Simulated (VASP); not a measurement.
# CsSrF3 (P4/mmm) in VASP: further runs

Runs on CsSrF3. Level: PBEsol. Tasks: single point.

Program: VASP 6.6.1. These are calculated values, not measurements. Logs are shortened: lines on timing, memory, paths and dates and some standing lists are left out, and cuts for length are marked.

### 1 The cell of the first run

Symmetry: P4/mmm, No. 123, tetragonal system. The conventional cell has a = 4.692 Å, b = 4.692 Å, c = 4.763 Å, α = 90.00°, β = 90.00°, γ = 90.00°. Within 4.4 Å of Cs (site symmetry 4/mmm) lie 12 F at 3.32 to 3.34 Å and 8 Sr at 4.08 Å. Within 3.1 Å of Sr (site symmetry 4/mmm) lie 6 F at 2.35 to 2.38 Å. F (site symmetry mmm) has 2 Sr at 2.35 Å within 3.1 Å. F (site symmetry 4/mmm) has 2 Sr at 2.38 Å within 3.1 Å.

### 2 Single point, PBEsol (strain -0.0150 x Voigt [1, 1, 0, 0, 0, 0])

Input file INCAR:

```
SYSTEM = CsSrF3
PREC     = Accurate       ! precision mode
ENCUT    = 520            ! plane-wave cutoff, eV
EDIFF    = 1E-6           ! SCF threshold, eV
ISMEAR   = 0              ! smearing method
SIGMA    = 0.05           ! smearing width, eV
LREAL    = .False.        ! projectors in reciprocal space
LASPH    = .True.         ! aspherical terms in the spheres
NELM     = 60             ! most SCF steps
ALGO     = Normal         ! electronic algorithm
ISIF     = 2              ! what is computed and relaxed
LWAVE    = .False.        ! write WAVECAR
LCHARG   = .False.        ! write CHGCAR
GGA      = PS             ! functional
NBANDS   = 28             ! bands
```

Input file KPOINTS:

```
Automatic mesh
0
Gamma
  6 6 6
  0 0 0
```

Input file POSCAR:

```
CsSrF3
1.0
    4.6917983048      0.0000000000      0.0000000000
    0.0000000000      4.6917983048      0.0000000000
    0.0000000000      0.0000000000      4.7632470100
Cs Sr F
1 1 3
Direct
    0.0000000000      0.0000000000      0.0000000000
    0.5000000000      0.5000000000      0.5000000000
    0.0000000000      0.5000000000      0.5000000000
    0.5000000000      0.0000000000      0.5000000000
    0.5000000000      0.5000000000      0.0000000000
```

Potentials or basis: VASP PAW PBE potentials, release 64 (Cs_sv, Sr_sv, F).

Launch:

```
> cat potpaw_PBE.64/Cs_sv/POTCAR potpaw_PBE.64/Sr_sv/POTCAR potpaw_PBE.64/F/POTCAR > POTCAR
> mpirun -np 1 vasp_std > vasp.out
```

OUTCAR:

```text
SYSTEM = CsSrF3
   PREC = Accurate
   ENCUT = 520
   EDIFF = 1E-6
   ISMEAR = 0
   LREAL = .False.
   LASPH = .True.
   NELM = 60
   ISIF = 2
   GGA = PS

 ion  position               nearest neighbor table
   1  0.000  0.000  0.000-   2 4.08   2 4.08   2 4.08   2 4.08   2 4.08   2 4.08   2 4.08   2 4.08

   2  0.500  0.500  0.500-   3 2.35   4 2.35   4 2.35   3 2.35   5 2.38   5 2.38   1 4.08   1 4.08
                             1 4.08   1 4.08   1 4.08   1 4.08   1 4.08   1 4.08
   3  0.000  0.500  0.500-   2 2.35   2 2.35
   4  0.500  0.000  0.500-   2 2.35   2 2.35
   5  0.500  0.500  0.000-   2 2.38   2 2.38

  LATTYP: Found a simple tetragonal cell.
 ALAT       =     4.6917983048
 C/A-ratio  =     1.0152284264

  Lattice vectors:

 A1 = (   4.6917983048,   0.0000000000,   0.0000000000)
 A2 = (   0.0000000000,   4.6917983048,   0.0000000000)
 A3 = (   0.0000000000,   0.0000000000,   4.7632470100)

Analysis of symmetry for initial positions (statically):
=====================================================================
 Subroutine PRICEL returns:
 Original cell was already a primitive cell.

 Routine SETGRP: Setting up the symmetry group for a
 simple tetragonal supercell.

 Subroutine GETGRP returns: Found 16 space group operations
 (whereof 16 operations were pure point group operations)
 out of a pool of 16 trial point group operations.

The static configuration has the point symmetry D_4h.

Analysis of symmetry for dynamics (positions and initial velocities):
=====================================================================
 Subroutine PRICEL returns:
 Original cell was already a primitive cell.

 Routine SETGRP: Setting up the symmetry group for a
 simple tetragonal supercell.

 Subroutine GETGRP returns: Found 16 space group operations
 (whereof 16 operations were pure point group operations)
 out of a pool of 16 trial point group operations.

The dynamic configuration has the point symmetry D_4h.

 Subroutine INISYM returns: Found 16 space group operations
 (whereof 16 operations are pure point group operations),
 and found     1 'primitive' translations

----------------------------------------------------------------------------------------

                                     Primitive cell

  volume of cell :     104.8532

[... 93 lines left out ...]
   NELM   =     60;   NELMIN=  2; NELMDL= -5     # of ELM steps
   EDIFF  = 0.1E-05   stopping-criterion for ELM
   LREAL  =      F    real-space projection
   EDIFFG = 0.1E-04   stopping-criterion for IOM
   NSW    =      0    number of steps for IOM
   IBRION =     -1    ionic relax: 0-MD 1-quasi-New 2-CG
   NFREE  =      0    steps in history (QN), initial steepest desc. (CG)
   ISIF   =      2    stress and relaxation
   ISYM   =      2    0-nonsym 1-usesym 2-fastsym
   POTIM  = 0.5000    time-step for ionic-motion
   TEBEG  =    0.0;   TEEND  =   0.0 temperature during run
   PSTRESS=    0.0 pullay stress
   NELECT =      40.0000    total number of electrons
   NUPDOWN=      -1.0000    fix difference up-down
   EMIN   =  10.00;   EMAX   =-10.00  energy-range for DOS
   EFERMI =   0.00;   METHOD = LEGACY
   ISMEAR =     0;   SIGMA  =   0.05  broadening in eV -4-tet -1-fermi 0-gaus
   EFERMI_NEDOS =   21; number of points for ismear=-14 and -15
   IALGO  =     38    algorithm
   IMIX   =      4    mixing-type and parameters
     AMIX     =   0.40;   BMIX     =  1.00
     AMIX_MAG =   1.60;   BMIX_MAG =  1.00
  volume/ion in A,a.u.               =      20.97       141.52
  Fermi-wavevector in a.u.,A,eV,Ry     =   1.187319  2.243708 19.180506  1.409727
  Thomas-Fermi vector in A             =   2.323473
   LORBIT       =      0    0 simple, 1 ext, 2 COOP (PROOUT), +10 PAW based schemes
   GGA     = PS    functional components
   LHFCALC =     F    Hartree Fock is set to
   AEXX    =    0.0000 exact exchange contribution
   IVDW    =     0    specifies the selected vdW correction
   LEPSILON=     F    determine dielectric tensor
   LRPA    =     F    only Hartree local field effects (RPA)
 non-spin polarized calculation
 Gauss-broadening in eV      SIGMA  =   0.05
  energy-cutoff  :      520.00
  volume of cell :      104.85
 maximum number of plane-waves:      2860
 NGX is ok and might be reduce to    36
   NGX = 17   NGY = 17   NGZ = 17

 number of electron      39.9999978 magnetization

 Free energy of the ion-electron system (eV)
  ---------------------------------------------------
  ext. energy  EPLUGINS =         0.00000000
  ---------------------------------------------------
  free energy    TOTEN  =       -25.69234638 eV

  energy without entropy =      -25.69234638  energy(sigma->0) =      -25.69234638

 E-fermi :  -1.7999     XC(G=0):  -8.9002

 val. band max:       -2.1240947983   @ k =   0.0000   0.0000   0.0000
 cond. band min:       4.1812040042   @ k =   0.0000   0.0000   0.0000
 fundamental gap:      6.3052988025
 Fermi energy:        -1.7999170514

 k-point     1 :       0.0000    0.0000    0.0000
  band No.  band energies     occupation
      1     -31.8149      2.00000
      2     -21.0873      2.00000
      3     -21.0525      2.00000
      4     -20.9910      2.00000
      5     -19.9604      2.00000
      6     -14.1695      2.00000
[... 733 lines left out ...]
     27       8.8566      0.00000
     28       9.7609      0.00000

 [... further k-points ...]

------------------------ aborting loop because EDIFF is reached ----------------------------------------

  FORCE on cell =-STRESS in cart. coord.  units (eV):
  Direction    XX          YY          ZZ          XY          YZ          ZX
  --------------------------------------------------------------------------------------
  -------------------------------------------------------------------------------------
  Total        0.8551561      0.8551561      0.0050551      0.0000000     -0.0000000      0.0000000
  in kB       13.0669496     13.0669496      0.0772430      0.0000000     -0.0000000      0.0000000
  external PRESSURE =       8.7370474 kB  Pullay stress =       0.0000000 kB

 VOLUME and BASIS-vectors are now :
 -----------------------------------------------------------------------------
  energy-cutoff  :      520.00
  volume of cell :      104.85
      direct lattice vectors                 reciprocal lattice vectors
     4.691798305  0.000000000  0.000000000     0.213137892  0.000000000  0.000000000
     0.000000000  4.691798305  0.000000000     0.000000000  0.213137892  0.000000000
     0.000000000  0.000000000  4.763247010     0.000000000  0.000000000  0.209940824

 POSITION                                       TOTAL-FORCE (eV/Angst)
 -----------------------------------------------------------------------------------
      0.00000      0.00000      0.00000         0.000000      0.000000      0.000000
      2.34590      2.34590      2.38162         0.000000      0.000000      0.000000
      0.00000      2.34590      2.38162         0.000000      0.000000      0.000000
      2.34590      0.00000      2.38162         0.000000      0.000000      0.000000
      2.34590      2.34590      0.00000         0.000000      0.000000      0.000000
 -----------------------------------------------------------------------------------
    total drift:                                0.000000      0.000000      0.000000

  FREE ENERGIE OF THE ION-ELECTRON SYSTEM (eV)
  ---------------------------------------------------
  free  energy   TOTEN  =       -25.6923463784 eV

  energy  without entropy=      -25.6923463784  energy(sigma->0) =      -25.69234638
```

OSZICAR:

```text
N       E                     dE             d eps       ncg     rms          rms(c)
DAV:   1     0.271485252784E+03    0.27149E+03   -0.21374E+04  2240   0.134E+03
DAV:   2    -0.104637356441E+02   -0.28195E+03   -0.27384E+03  2768   0.299E+02
DAV:   3    -0.279211192696E+02   -0.17457E+02   -0.17400E+02  2908   0.756E+01
DAV:   4    -0.287036412973E+02   -0.78252E+00   -0.78120E+00  3736   0.971E+00
DAV:   5    -0.287092473981E+02   -0.56061E-02   -0.56058E-02  2760   0.837E-01    0.224E+01
DAV:   6    -0.258219986338E+02    0.28872E+01   -0.10150E+01  2476   0.241E+01    0.189E+01
DAV:   7    -0.257677337669E+02    0.54265E-01   -0.15457E+00  2840   0.604E+00    0.902E+00
DAV:   8    -0.257018777841E+02    0.65856E-01   -0.21102E-01  2820   0.331E+00    0.127E+00
DAV:   9    -0.256919444928E+02    0.99333E-02   -0.79650E-02  2852   0.154E+00    0.466E-01
DAV:  10    -0.256921252480E+02   -0.18076E-03   -0.95500E-03  2828   0.625E-01    0.283E-01
DAV:  11    -0.256922969019E+02   -0.17165E-03   -0.38196E-04  2872   0.113E-01    0.326E-02
DAV:  12    -0.256923395264E+02   -0.42625E-04   -0.63236E-05  2872   0.458E-02    0.190E-02
DAV:  13    -0.256923461945E+02   -0.66681E-05   -0.12872E-05  2580   0.200E-02    0.569E-03
DAV:  14    -0.256923463784E+02   -0.18393E-06   -0.82138E-07  2120   0.570E-03
   1 F= -.25692346E+02 E0= -.25692346E+02  d E =-.702324E-21
```

Wall time 64 s (1 thread of Intel Xeon Platinum 8488C (Sapphire Rapids), shared host); peak memory 0.26 GiB.

Results:

| Item | Value |
| --- | --- |
| Free energy | -25.6923 eV |
| Pressure | 0.9 GPa |
| Band gap on the k mesh | 6.31 eV |

Caveat: the cell differs from its parent crystal (strain -0.0150 x Voigt [1, 1, 0, 0, 0, 0]); the PAW data sets were made with another functional, which shifts forces and pressure a little; spin-orbit coupling is left out, which moves the levels of the heavy elements. A k mesh can miss the band edges.

### 3 Single point, PBEsol (strain -0.0100 x Voigt [1, 1, 0, 0, 0, 0])

Input file INCAR:

```
PREC = Accurate ; ENCUT = 520
EDIFF = 1E-7 ; ISMEAR = 0
SIGMA = 0.05 ; LREAL = F
LASPH = T ; NELM = 100
ALGO = Normal ; ISIF = 2
LWAVE = F ; LCHARG = T
GGA = PS ; LELF = T
LVHAR = T ; NBANDS = 28
```

Input file KPOINTS:

```
Automatic mesh
0
Gamma
  6 6 6
```

Changes to POSCAR since step 2:

```diff
@@ -2,4 +2,4 @@
 1.0
-    4.6917983048      0.0000000000      0.0000000000
-    0.0000000000      4.6917983048      0.0000000000
+    4.7156145399      0.0000000000      0.0000000000
+    0.0000000000      4.7156145399      0.0000000000
     0.0000000000      0.0000000000      4.7632470100
```

Potentials or basis: VASP PAW PBE potentials, release 64 (Cs_sv, Sr_sv, F).

Launch:

```
> cat potpaw_PBE.64/Cs_sv/POTCAR potpaw_PBE.64/Sr_sv/POTCAR potpaw_PBE.64/F/POTCAR > POTCAR
> mpirun -np 1 vasp_std > vasp.out
```

It took 71 s on 1 thread of Intel Xeon Platinum 8488C (Sapphire Rapids), shared host; peak memory 0.27 GiB.

Results (log left out):

* Free energy: -25.7003 eV
* Pressure: 0.4 GPa
* Band gap on the k mesh: 6.28 eV

Stress tensor (GPa, compression positive):
```
 0.66  0.00  0.00
 0.00  0.66  0.00
 0.00  0.00 -0.18
```

Levels at points of the mesh, in eV from the valence-band top:
```
           k point  band 16  band 17  band 18  band 19  band 20  band 21  band 22  band 23  band 24  band 25
(0.00, 0.00, 0.00)    -0.28    -0.28    -0.02     0.00     0.00     6.28     7.64     7.67     8.58     8.58
(0.50, 0.00, 0.00)    -0.49    -0.48    -0.47    -0.03    -0.01     7.91     8.51     9.32     9.50    10.09
(0.50, 0.50, 0.00)    -0.68    -0.25    -0.25    -0.08    -0.05     8.15     8.65     8.97     8.97    10.88
(0.00, 0.00, 0.50)    -0.51    -0.42    -0.42    -0.01    -0.01     7.89     8.45     9.31     9.53    10.07
(0.50, 0.00, 0.50)    -0.62    -0.30    -0.30    -0.07    -0.03     8.17     8.61     9.01     9.03    10.77
(0.50, 0.50, 0.50)    -0.67    -0.67    -0.07    -0.06    -0.06     8.45     8.45     8.47    10.48    10.48
```

Caveat: the cell differs from its parent crystal (strain -0.0100 x Voigt [1, 1, 0, 0, 0, 0]); the PAW data sets were made with another functional, which shifts forces and pressure a little; spin-orbit coupling is left out, which moves the levels of the heavy elements. A k mesh can miss the band edges.

### 4 Single point, PBEsol (strain -0.0050 x Voigt [1, 1, 0, 0, 0, 0])

Input file INCAR:

```
SYSTEM = CsSrF3
PREC = Accurate ; ENCUT = 520
EDIFF = 1E-6 ; ISMEAR = 0
SIGMA = 0.05 ; LREAL = .False.
LASPH = .True. ; NELM = 60
ALGO = Normal ; ISIF = 2
LWAVE = .False. ; LCHARG = .False.
GGA = PS ; NBANDS = 28
```

Input file KPOINTS:

```
regular mesh
0
Gamma
  6 6 6
  0 0 0
```

Changes to POSCAR since step 3:

```diff
@@ -2,4 +2,4 @@
 1.0
-    4.7156145399      0.0000000000      0.0000000000
-    0.0000000000      4.7156145399      0.0000000000
+    4.7394307750      0.0000000000      0.0000000000
+    0.0000000000      4.7394307750      0.0000000000
     0.0000000000      0.0000000000      4.7632470100
```

Launch:

```
> cat potpaw_PBE.64/Cs_sv/POTCAR potpaw_PBE.64/Sr_sv/POTCAR potpaw_PBE.64/F/POTCAR > POTCAR
> mpirun -np 1 vasp_std > vasp.out
```

Run time: 78 s. Hardware: 1 thread of Intel Xeon Platinum 8488C (Sapphire Rapids), shared host; peak memory 0.27 GiB.

Results (log left out):

| Quantity | Value |
| --- | --- |
| Free energy | -25.7040 eV |
| Pressure | -0.1 GPa |
| Band gap on the k mesh | 6.25 eV |

Stress tensor (GPa, compression positive):
```
 0.05  0.00  0.00
 0.00  0.05  0.00
 0.00  0.00 -0.35
```

Levels at points of the mesh, in eV from the valence-band top:
```
           k point  band 16  band 17  band 18  band 19  band 20  band 21  band 22  band 23  band 24  band 25
(0.00, 0.00, 0.00)    -0.28    -0.28    -0.01     0.00     0.00     6.25     7.65     7.67     8.59     8.59
(0.50, 0.00, 0.00)    -0.47    -0.44    -0.44    -0.02    -0.01     7.88     8.49     9.26     9.49    10.06
(0.50, 0.50, 0.00)    -0.63    -0.25    -0.25    -0.05    -0.04     8.14     8.61     8.97     8.97    10.81
(0.00, 0.00, 0.50)    -0.48    -0.41    -0.41    -0.01    -0.01     7.87     8.46     9.25     9.50    10.05
(0.50, 0.00, 0.50)    -0.61    -0.27    -0.27    -0.05    -0.03     8.15     8.59     8.99     8.99    10.76
(0.50, 0.50, 0.50)    -0.65    -0.65    -0.04    -0.04    -0.04     8.44     8.44     8.45    10.43    10.43
```

Caveat: the cell differs from its parent crystal (strain -0.0050 x Voigt [1, 1, 0, 0, 0, 0]); the PAW data sets were made with another functional, which shifts forces and pressure a little; spin-orbit coupling is left out, which moves the levels of the heavy elements.

### 5 The runs side by side

```csv
cell,gap on the mesh (eV),pressure (GPa)
"a = 4.692, b = 4.692, c = 4.763 Å, 5 atoms",6.31,0.9
"a = 4.716, b = 4.716, c = 4.763 Å, 5 atoms",6.28,0.4
"a = 4.739, b = 4.739, c = 4.763 Å, 5 atoms",6.25,-0.1
```

Alike in all rows: task single point; level PBEsol; potentials or basis VASP PAW PBE potentials, release 64 (Cs_sv, Sr_sv, F); no spin polarisation; k mesh 6 × 6 × 6; cutoff (eV) 520; smearing gaussian 0.05 eV.

Caveats: the PAW data sets were made with another functional, which shifts forces and pressure a little; spin-orbit coupling is left out, which moves the levels of the heavy elements.

Absolute energies hang on the potentials; compare differences alone.
